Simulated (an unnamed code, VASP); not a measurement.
## Cross-check of Al2O3 (Corundum) between VASP and the unnamed code

Wanted: the spread between two codes on one cell, functional and k mesh. The cell comes out of the VASP series on this material, whose earlier steps may have relaxed, scaled or displaced it; both programs get it as it stands.

Calculated with the unnamed code; plane waves, with VASP 6.6.1 beside it; relaxation of cell and atoms at LDA and zone-centre phonons at LDA.

**1. Starting point**

It takes space group R-3c (No. 167, trigonal). Conventional cell: a = 4.735 Å, b = 4.735 Å, c = 12.903 Å, α = 90.00°, β = 90.00°, γ = 120.00°. Nearest to Al lie 6 O at 1.85 to 1.96 Å. Nearest to O lie 4 Al at 1.85 to 1.96 Å. Farther neighbours and most contacts between anions are not listed.

**2. VASP: relaxation of cell and atoms, LDA**

The relaxed volume is the usual yardstick between codes: its relative difference is about their pressure difference at one cell divided by the bulk modulus.

Lines of VASP's logs that name or quote its potential files are left out.

Input file INCAR:

```
SYSTEM = Al2O3
PREC = Accurate
ENCUT = 520
EDIFF = 1E-07
NELM = 100
ISMEAR = 0
SIGMA = 0.03
LREAL = .FALSE.
ALGO = Normal
GGA = CA
NBANDS = 34
LORBIT = 11
LWAVE = .FALSE.
LCHARG = .FALSE.
KPAR = 16
IBRION = 2
NSW = 50
ISIF = 3
EDIFFG = -0.002
```

Input file POSCAR:

```
Al2O3
1.0
    2.3675317589      1.3668950983      4.3008745291
   -2.3675317589      1.3668950983      4.3008745291
    0.0000000000     -2.7337901966      4.3008745291
Al O
4 6
Direct
    0.1479949731      0.1479949731      0.1479949731
    0.3520050269      0.3520050269      0.3520050269
    0.8520050269      0.8520050269      0.8520050269
    0.6479949731      0.6479949731      0.6479949731
    0.9442605397      0.2500000000      0.5557394603
    0.5557394603      0.9442605397      0.2500000000
    0.2500000000      0.5557394603      0.9442605397
    0.0557394603      0.7500000000      0.4442605397
    0.4442605397      0.0557394603      0.7500000000
    0.7500000000      0.4442605397      0.0557394603
```

Input file KPOINTS:

```
Automatic mesh
0
Gamma
6 6 6
0 0 0
```

PAW data sets: Al and O (LDA family, release 64).

The run is started by

```bash
> mpirun -np 16 vasp_std
```

Numbers of over 12 decimals in the logs are rounded to 6 here.

Log:

```text
[banner, memory and clock lines left out]
running   16 mpi-ranks, on    1 nodes
 distrk:  each k-point on    1 cores,   16 groups
 distr:  one band on    1 cores,    1 groups

 POSCAR found type information on POSCAR AlO
 POSCAR found :  2 types and      10 ions
|                                                                             |
|           W    W    AA    RRRRR   N    N  II  N    N   GGGG   !!!           |
|           W    W   A  A   R    R  NN   N  II  NN   N  G    G  !!!           |
|           W    W  A    A  R    R  N N  N  II  N N  N  G       !!!           |
|           W WW W  AAAAAA  RRRRR   N  N N  II  N  N N  G  GGG   !            |
|           WW  WW  A    A  R   R   N   NN  II  N   NN  G    G                |
|           W    W  A    A  R    R  N    N  II  N    N   GGGG   !!!           |
|                                                                             |
|     For optimal performance we recommend to set                             |
|       NCORE = 2 up to number-of-cores-per-socket                            |
|     NCORE specifies how many cores store one orbital (NPAR=cpu/NCORE).      |
|     This setting can greatly improve the performance of VASP for DFT.       |
|     The default, NCORE=1 might be grossly inefficient on modern             |
|     multi-core architectures or massively parallel machines. Do your        |
|     Unfortunately you need to use the default for GW and RPA                |
|     calculations (for HF NCORE is supported but not extensively tested      |
|     yet).                                                                   |
|                                                                             |

 LDA part: xc-table for (Slater(with rela. corr.)+CA(PZ))
 , standard interpolation
 POSCAR, INCAR and KPOINTS ok, starting setup
 FFT: planning ... GRIDC
 FFT: planning ... GRID_SOFT
 FFT: planning ... GRID
 WAVECAR not read
 entering main loop
       N       E                     dE             d eps       ncg     rms          rms(c)
DAV:   1     0.223298960485E+03    0.22330E+03   -0.25688E+04  2176   0.135E+03
DAV:   2    -0.790426182777E+02   -0.30234E+03   -0.29138E+03  2786   0.294E+02
DAV:   3    -0.914817354067E+02   -0.12439E+02   -0.12398E+02  2796   0.610E+01
DAV:   4    -0.915730854530E+02   -0.91350E-01   -0.91293E-01  2720   0.606E+00
DAV:   5    -0.915739518118E+02   -0.86636E-03   -0.86620E-03  2716   0.586E-01    0.177E+01
DAV:   6    -0.832934826790E+02    0.82805E+01   -0.30041E+01  2638   0.292E+01    0.633E+00
DAV:   7    -0.831909502908E+02    0.10253E+00   -0.92341E-01  2662   0.469E+00    0.320E+00
DAV:   8    -0.831118776168E+02    0.79073E-01   -0.80001E-02  2718   0.210E+00    0.745E-01
DAV:   9    -0.831046276471E+02    0.72500E-02   -0.14559E-02  2798   0.630E-01    0.269E-01
DAV:  10    -0.831046808342E+02   -0.53187E-04   -0.49170E-04  2550   0.137E-01    0.641E-02
DAV:  11    -0.831046637641E+02    0.17070E-04   -0.12582E-04  2686   0.661E-02    0.261E-02
DAV:  12    -0.831046639050E+02   -0.14088E-06   -0.36577E-06  2690   0.130E-02    0.633E-03
DAV:  13    -0.831046635862E+02    0.31878E-06   -0.12207E-06  2670   0.647E-03    0.150E-03
DAV:  14    -0.831046635840E+02    0.22887E-08   -0.42250E-08  1478   0.128E-03
   1 F= -.83104664E+02 E0= -.83104664E+02  d E =-.831047E+02
 curvature:   0.00 expect dE= 0.000E+00 dE for cont linesearch  0.000E+00
 trial: gam= 0.00000 g(F)=  0.153E-06 g(S)=  0.280E-06 ort = 0.000E+00 (trialstep = 0.100E+01)
 search vector abs. value=  0.433E-06
 reached required accuracy - stopping structural energy minimisation
```

Parts of OUTCAR (step 2):

```text
ion  position               nearest neighbor table
   1  0.148  0.148  0.148-   8 1.85   9 1.85  10 1.85   5 1.96   7 1.96   6 1.96   2 2.63   3 2.78
                             3 2.78   3 2.78   2 3.20   2 3.20   2 3.20
   2  0.352  0.352  0.352-  10 1.85   9 1.85   8 1.85   7 1.96   5 1.96   6 1.96   1 2.63   4 2.78
                             4 2.78   4 2.78   1 3.20   1 3.20   1 3.20
   3  0.852  0.852  0.852-   5 1.85   6 1.85   7 1.85   8 1.96  10 1.96   9 1.96   4 2.63   1 2.78
                             1 2.78   1 2.78   4 3.20   4 3.20   4 3.20
   4  0.648  0.648  0.648-   7 1.85   6 1.85   5 1.85  10 1.96   8 1.96   9 1.96   3 2.63   2 2.78
                             2 2.78   2 2.78   3 3.20   3 3.20   3 3.20
   5  0.944  0.250  0.556-   3 1.85   4 1.85   1 1.96   2 1.96
   6  0.556  0.944  0.250-   3 1.85   4 1.85   1 1.96   2 1.96
   7  0.250  0.556  0.944-   4 1.85   3 1.85   2 1.96   1 1.96
   8  0.056  0.750  0.444-   1 1.85   2 1.85   3 1.96   4 1.96
   9  0.444  0.056  0.750-   1 1.85   2 1.85   3 1.96   4 1.96
  10  0.750  0.444  0.056-   2 1.85   1 1.85   4 1.96   3 1.96

  LATTYP: Found a trigonal (rhomboedric) cell.
 ALAT       =     5.0961878453
 COS(alpha) =     0.5683509720

 Subroutine GETGRP returns: Found 12 space group operations
 (whereof  6 operations were pure point group operations)

The static configuration has the point symmetry S_6 .
 The point group associated with its full space group is D_3d.

 Found     32 irreducible k-points:

   k-points           NKPTS =     32   k-points in BZ     NKDIM =     32   number of bands    NBANDS=     34

   dimension x,y,z NGX =    40 NGY =   40 NGZ =   40
   dimension x,y,z NGXF=    80 NGYF=   80 NGZF=   80

   ENCUT  =  520.0 eV  38.22 Ry    6.18 a.u.   9.48  9.48  9.48*2*pi/ulx,y,z

   NELECT =      48.0000    total number of electrons

 k-points in reciprocal lattice and weights: Automatic mesh
   0.00000000  0.00000000  0.00000000       0.005
   0.16666667  0.00000000 -0.00000000       0.028
   0.33333333  0.00000000 -0.00000000       0.028
   0.50000000 -0.00000000  0.00000000       0.014
   0.16666667  0.16666667 -0.00000000       0.028
   0.33333333  0.16666667  0.00000000       0.056
   0.50000000  0.16666667  0.00000000       0.056
  -0.33333333  0.16666667  0.00000000       0.056
  -0.16666667  0.16666667  0.00000000       0.028
[...]
-0.33333333  0.50000000  0.33333333       0.028
   0.50000000  0.50000000  0.50000000       0.005

 average (electrostatic) potential at core
       1 -69.4324       2 -69.4324       3 -69.4324       4 -69.4324       5 -68.0306
       6 -68.0306       7 -68.0306       8 -68.0306       9 -68.0306      10 -68.0306

 E-fermi :   6.2105

 k-point     1 :       0.0000    0.0000    0.0000
  band No.  band energies     occupation
    ...
     20       5.5074      2.00000
     21       5.5074      2.00000
     22       5.9862      2.00000
     23       5.9862      2.00000
     24       6.0288      2.00000
     25      12.4256      0.00000
     26      15.0895      0.00000
     27      16.7805      0.00000
     28      17.5510      0.00000
     29      17.5510      0.00000
    ...

 k-point     2 :       0.1667    0.0000   -0.0000
  band No.  band energies     occupation
    ...
     20       5.1326      2.00000
     21       5.3104      2.00000
     22       5.6739      2.00000
     23       5.9446      2.00000
     24       5.9763      2.00000
     25      13.0413      0.00000
     26      15.5998      0.00000
     27      16.3557      0.00000
     28      17.1015      0.00000
     29      17.2949      0.00000
    ...

 k-point     3 :       0.3333    0.0000   -0.0000
  band No.  band energies     occupation
    ...
     20       4.6424      2.00000
     21       5.1473      2.00000
     22       5.4629      2.00000
     23       5.7898      2.00000
     24       5.8356      2.00000
     25      14.3206      0.00000
     26      15.8288      0.00000
     27      16.0902      0.00000
     28      16.5910      0.00000
     29      16.8620      0.00000
    ...

  Total       -0.0050570     -0.0050570     -0.0026124      0.0000000     -0.0000000     -0.0000000
  in kB       -0.0970202     -0.0970202     -0.0501195      0.0000000     -0.0000000     -0.0000000
  external PRESSURE =      -0.0813866 kB  Pullay stress =       0.0000000 kB

  energy-cutoff  :      520.00
  volume of cell :       83.51
      direct lattice vectors                 reciprocal lattice vectors
     2.367531759  1.366895098  4.300874529     0.211190409  0.121930839  0.077503617
    -2.367531759  1.366895098  4.300874529    -0.211190409  0.121930839  0.077503617
     0.000000000 -2.733790197  4.300874529     0.000000000 -0.243861679  0.077503617

 POSITION                                       TOTAL-FORCE (eV/Angst)
 -----------------------------------------------------------------------------------
      0.00000      0.00000      1.90952         0.000000      0.000000      0.000206
      0.00000      0.00000      4.54179         0.000000      0.000000     -0.000206
      0.00000      0.00000     10.99310         0.000000      0.000000     -0.000206
      0.00000      0.00000      8.36084         0.000000      0.000000      0.000206
      1.64368      0.11315      7.52653        -0.000353     -0.000612     -0.000000
     -0.91984      1.36690      7.52653         0.000707      0.000000      0.000000
     -0.72385     -1.48005      7.52653        -0.000353      0.000612     -0.000000
     -1.64368     -0.11315      5.37609         0.000353      0.000612     -0.000000
      0.91984     -1.36690      5.37609        -0.000707      0.000000     -0.000000
      0.72385      1.48005      5.37609         0.000353     -0.000612     -0.000000
 -----------------------------------------------------------------------------------
    total drift:                                0.000000     -0.000000      0.000000

  FREE ENERGIE OF THE ION-ELECTRON SYSTEM (eV)
  ---------------------------------------------------
  free  energy   TOTEN  =       -83.1046635840 eV

  energy  without entropy=      -83.1046635840  energy(sigma->0) =      -83.10466358

 reached required accuracy - stopping structural energy minimisation

 total charge
# of ion       s       p       d       tot
------------------------------------------
    1        0.321   0.424   0.000   0.745
    2        0.321   0.424   0.000   0.745
    3        0.321   0.424   0.000   0.745
    4        0.321   0.424   0.000   0.745
    5        1.537   3.637   0.000   5.173
    6        1.537   3.637   0.000   5.173
    7        1.537   3.637   0.000   5.173
    8        1.537   3.637   0.000   5.173
    9        1.537   3.637   0.000   5.173
   10        1.537   3.637   0.000   5.173
--------------------------------------------------
tot         10.504  23.517   0.000  34.020

[... 3 further parts left out ...]
```

**3. The unnamed code: relaxation of cell and atoms, LDA**

The unnamed code runs on its default PAW (the set named soft_2) files.

The same cell, functional (in two slightly different forms), mesh and smearing now go to the unnamed code, which takes its cutoff from its data sets.

Input file input.yaml:

```yaml
crystal:
  lattice:
    - [2.3675317589, 1.3668950983, 4.3008745291]
    - [-2.3675317589, 1.3668950983, 4.3008745291]
    - [0.0, -2.7337901966, 4.3008745291]
  atoms:
    - { symbol: Al, position: [0.1479949731, 0.1479949731, 0.1479949731] }
    - { symbol: Al, position: [0.3520050269, 0.3520050269, 0.3520050269] }
    - { symbol: Al, position: [0.8520050269, 0.8520050269, 0.8520050269] }
    - { symbol: Al, position: [0.6479949731, 0.6479949731, 0.6479949731] }
    - { symbol: O, position: [0.9442605397, 0.25, 0.5557394603] }
    - { symbol: O, position: [0.5557394603, 0.9442605397, 0.25] }
    - { symbol: O, position: [0.25, 0.5557394603, 0.9442605397] }
    - { symbol: O, position: [0.0557394603, 0.75, 0.4442605397] }
    - { symbol: O, position: [0.4442605397, 0.0557394603, 0.75] }
    - { symbol: O, position: [0.75, 0.4442605397, 0.0557394603] }
hamiltonian:
  xc: lda
  pseudopotentials: { kind: paw }
kpoints:
  mp_grid: { grid: [6, 6, 6] }
scf:
  occupations: { method: gaussian, width: 0.03 }
relax:
  f_tol: 0.01
  max_steps: 60
  cell: { stress_tol: 0.05 }
output:
  forces: true
  stress: true
```

The run is started by

```bash
> dft run input.yaml --threads 4 --pin off --max-ram 9216MiB --backend cpu --events-out ev --progress --plain --runs-dir out
```

Log:

```text
Engine: dft, x86_64-unknown-linux-gnu
Pseudopotentials: kind: paw
Pseudopotential: Al, paw, valence charge 3, recommended cutoff 420 eV (normal), Al.paw
Pseudopotential: O, paw, valence charge 6, recommended cutoff 420 eV (normal), O.paw
Functional definition: SPW92
  exchange = slater_x
  correlation = pw_c
Crystal: 10 atoms, lattice volume = 83.510 Å³
Basis set: ecut = 420 eV, 1593 PW (Γ)
Bands: 34, of which v1, the nominal top of the filled ones, is band 24 counted from 1 (23 counted from 0)
Symmetry: 12 space group operations
Space group: R-3c (ITA 167), of the structure as read, at distance tolerance 4.4e-5 Å
k-points: 32 of 216
Non-local potential: Al, projectors of the file, l = 0: 2, l = 1: 2, l = 2: 1
Non-local potential: O, projectors of the file, l = 0: 2, l = 1: 2, l = 2: 1
PAW form: soft (Blöchl's): semilocal exchange-correlation on the pseudo side does not see the compensation charge
PAW frozen core: Al, regenerated for the run's functional, and the local potential with it (the file was generated under x = pbe(κ = 0.804, μ = 0.219515), c = pbe(β = 0.066725))
PAW frozen core: O, regenerated for the run's functional, and the local potential with it (the file was generated under x = pbe(κ = 0.804, μ = 0.219515), c = pbe(β = 0.066725))
PAW one-centre angular grid: Al, 110 points (default); XC on 64 Gauss nodes
PAW one-centre angular grid: O, 110 points (default); XC on 64 Gauss nodes
Initial density: superposition of atomic densities (neutral atoms: chi_scale 0, normalization atom), corrected by the library's trained network
Initial wavefunctions: pseudopotential atomic-orbital guess
Functional: x = slater, c = lda
SCF iter   1: F=—  HF=-5399.923423 eV  |F-HF|=—  |Δ(HF+E_count)|=         —  Δρ=1.74e-2  dr2=2.15e-1  ethr=1.77e-3  ⟨swp⟩=7.6  Hψ=5817  notcnv=0  defer=15
preconditioner: auto → Resta (q_TF=auto, 2.488 Å⁻¹)  ε∞=3.6  [insulator: Δε(μ)=6.247 eV  Ē_g=17.416 eV  σ=0.030 eV  W_gap=1.00  n_scr=20 (ndim 8)  ℏωp=28.2 eV  f_vac=0.000  D(μ)=0.00/eV (n_scr^D=0)  ε∞_Penn≈3.6]
SCF iter   2: F=—  HF=-5399.857912 eV  |F-HF|=—  |Δ(HF+E_count)|=   6.55e-2  Δρ=3.98e-3  dr2=5.30e-3  ethr=4.48e-4  ⟨swp⟩=2.5  Hψ=2114  notcnv=0  defer=122
SCF iter   3: F=—  HF=-5399.856438 eV  |F-HF|=—  |Δ(HF+E_count)|=   1.47e-3  Δρ=1.96e-3  dr2=1.61e-3  ethr=1.10e-5  ⟨swp⟩=1.6  Hψ=1058  notcnv=0  defer=122
SCF iter   4: F=—  HF=-5399.855842 eV  |F-HF|=—  |Δ(HF+E_count)|=   5.96e-4  Δρ=1.28e-4  dr2=8.69e-6  ethr=3.34e-6  ⟨swp⟩=2.0  Hψ=1550  notcnv=0  defer=122
SCF iter   5: F=—  HF=-5399.855839 eV  |F-HF|=—  |Δ(HF+E_count)|=   2.95e-6  Δρ=1.80e-5  dr2=1.89e-7  ethr=1.81e-8  ⟨swp⟩=2.1  Hψ=1633  notcnv=0  defer=122
SCF iter   6: F=-5399.855839 eV  HF=-5399.855839 eV  |F-HF|=1.18e-9  |Δ(HF+E_count)|=   5.06e-9  Δρ=2.24e-6  dr2=4.34e-9  ethr=2.08e-10  ⟨swp⟩=4.0  Hψ=3320  notcnv=0
SCF 1 converged in 6 iterations: F = -5399.855839 eV  dr2 = 4.34e-9
  greatest PAW one-centre occupation: 0.854 electrons in one spin orbital (limit 2), on the O atom at site 9 (counted from 0), in its partial waves of l = 0
relax step   1: F+E_penalty+E_count = -5399.85583929 eV  Δ(F+E_penalty+E_count) = +0.000e0 eV  max|allowed force component| = 1.106e-2 eV/Å  Δτ_max = 0.0000 Å  P = -0.863 GPa  Ω = 83.510 Å³  (6 SCF iters, dr2 threshold 1.00e-7 eV, accepted)
[...]
relax step   2: F+E_penalty+E_count = -5399.85723319 eV  Δ(F+E_penalty+E_count) = -1.394e-3 eV  max|allowed force component| = 8.297e-3 eV/Å  Δτ_max = 0.0001 Å  P = -0.489 GPa  Ω = 83.393 Å³  energy of the carried Pulay correction = +8.823e-4 eV  (3 SCF iters, dr2 threshold 1.00e-6 eV, accepted)
[...]
relax step   3: F+E_penalty+E_count = -5399.85864480 eV  Δ(F+E_penalty+E_count) = -1.412e-3 eV  max|allowed force component| = 1.879e-3 eV/Å  Δτ_max = 0.0004 Å  P = +0.014 GPa  Ω = 83.238 Å³  energy of the carried Pulay correction = +2.049e-3 eV  (4 SCF iters, dr2 threshold 6.87e-7 eV, accepted)
[...]
relax step   4: F+E_penalty+E_count = -5399.85628052 eV  Δ(F+E_penalty+E_count) = +2.364e-3 eV  max|allowed force component| = 1.913e-3 eV/Å  Δτ_max = 0.0000 Å  P = -0.029 GPa  Ω = 83.238 Å³  stress off target by 4.79e-2 GPa  SCF on the basis re-selected at this cell (its energy is not comparable with the rows above)  (5 SCF iters)
basis re-selected at this cell: Δ(F+E_penalty+E_count) = +2.364e-3 eV, ΔP = -0.044 GPa vs the last step (what re-selecting the basis moved, of the pressure what is left beyond the Pulay correction that the steps carried, after the strain that the cell walked since its last selection, with what the two solves' SCF thresholds leave and, on support functions, any second-order correction that the steps lacked; it is no m [...]
SCF converged after 5 iterations
Free energy (F): -5399.856281 eV
Harris-Foulkes:  -5399.856281 eV  (|F-HF|=9.09e-13)
Internal energy: -5399.856281 eV  (E = F + TS)
E sigma→0 (E₀):  -5399.856281 eV
Fermi energy:    10.882632 eV
--- Per-component energies (eV) ---
  E_band       = 62.462548
  E_kinetic    = 1180.605854
  E_local      = -1959.386354  (includes V_loc(G=0)·N_el)
  E_nonlocal   = 339.393385
  E_hartree    = 718.931044
  E_xc         = -605.221364
  E_vxc        = -693.435306  (∫ρ·V_xc dr)
  E_paw        = -2661.148253  (= ΣΔE_a)
  E_vpaw       = -242.592608  (= ΣTr[D̂ρ^β])
  E_aug_tail   = 0.015532  (compensation charges beyond the density's cutoff)
  E_ewald      = -2413.850518
  E_core_change = 0.804395  (= ΣΔE_core)
  E_smearing   = -0.000000  (= −TS)
  E_closure    = 0.000000  (closes the sum)
  Σ components = -5399.856281   (vs F -5399.856281, Δ=0.00e0)
--- Forces (eV/Å), atoms counted from 1 ---
  atom   1  Al     0.00000000    -0.00000000    -0.00191300
  atom   2  Al     0.00000000    -0.00000000     0.00191300
  atom   3  Al    -0.00000000     0.00000000     0.00191300
  atom   4  Al    -0.00000000     0.00000000    -0.00191300
  atom   5  O     -0.00049265    -0.00085329     0.00000000
  atom   6  O      0.00098529     0.00000000     0.00000000
  atom   7  O     -0.00049265     0.00085329     0.00000000
  atom   8  O      0.00049265     0.00085329    -0.00000000
  atom   9  O     -0.00098529    -0.00000000    -0.00000000
  atom  10  O      0.00049265    -0.00085329    -0.00000000
  max |Σ_I F_I| component: 6.40e-18 eV/Å
--- Stress (GPa, compression-positive) ---
       -0.047909      -0.000000       0.000000
       -0.000000      -0.047909      -0.000000
        0.000000      -0.000000       0.007628
  P = ⅓ Tr σ = -0.0294 GPa (-0.294 kbar)
--- Relaxed structure (3 steps of the walk, 3 accepted, 1 SCFs on fresh bases) ---
  F+E_penalty+E_count = -5399.85628052 eV   max|allowed force component| = 1.913e-3 eV/Å   (the final SCF, on the basis selected at the relaxed cell)
  cell:  # Å, volume = 83.2375 Å³
    - [2.364742, 1.365285, 4.296956]
    - [-2.364742, 1.365285, 4.296956]
    - [0, -2.730569, 4.296956]
  atoms:
    - { symbol: Al, position: [0.147979, 0.147979, 0.147979] }
    - { symbol: Al, position: [0.352021, 0.352021, 0.352021] }
    - { symbol: Al, position: [0.852021, 0.852021, 0.852021] }
    - { symbol: Al, position: [0.647979, 0.647979, 0.647979] }
    - { symbol: O, position: [0.944150, 0.250000, 0.555850] }
    - { symbol: O, position: [0.555850, 0.944150, 0.250000] }
    - { symbol: O, position: [0.250000, 0.555850, 0.944150] }
    - { symbol: O, position: [0.055850, 0.75, 0.444150] }
    - { symbol: O, position: [0.444150, 0.055850, 0.75] }
    - { symbol: O, position: [0.75, 0.444150, 0.055850] }
```

Elapsed: 2.7 s, on 4 threads of Intel Xeon 6975P-C (Granite Rapids), shared host; peak memory 0.44 GiB; 8.4 s of CPU time.

[end of part 1 of 2]

[Lines on the potential files, build, host, timing and source positions are cut from VASP's logs without a mark.]

[Logs are printed without paths, hosts, clocks, repeated set-up lines and the standing remarks that a program may print on its own settings, such as how far it seeks lower states.]

[Hosts, paths, dates, database ids (printed as entryN), source tags and the programs' standing remarks are cut or masked in the printed files.]
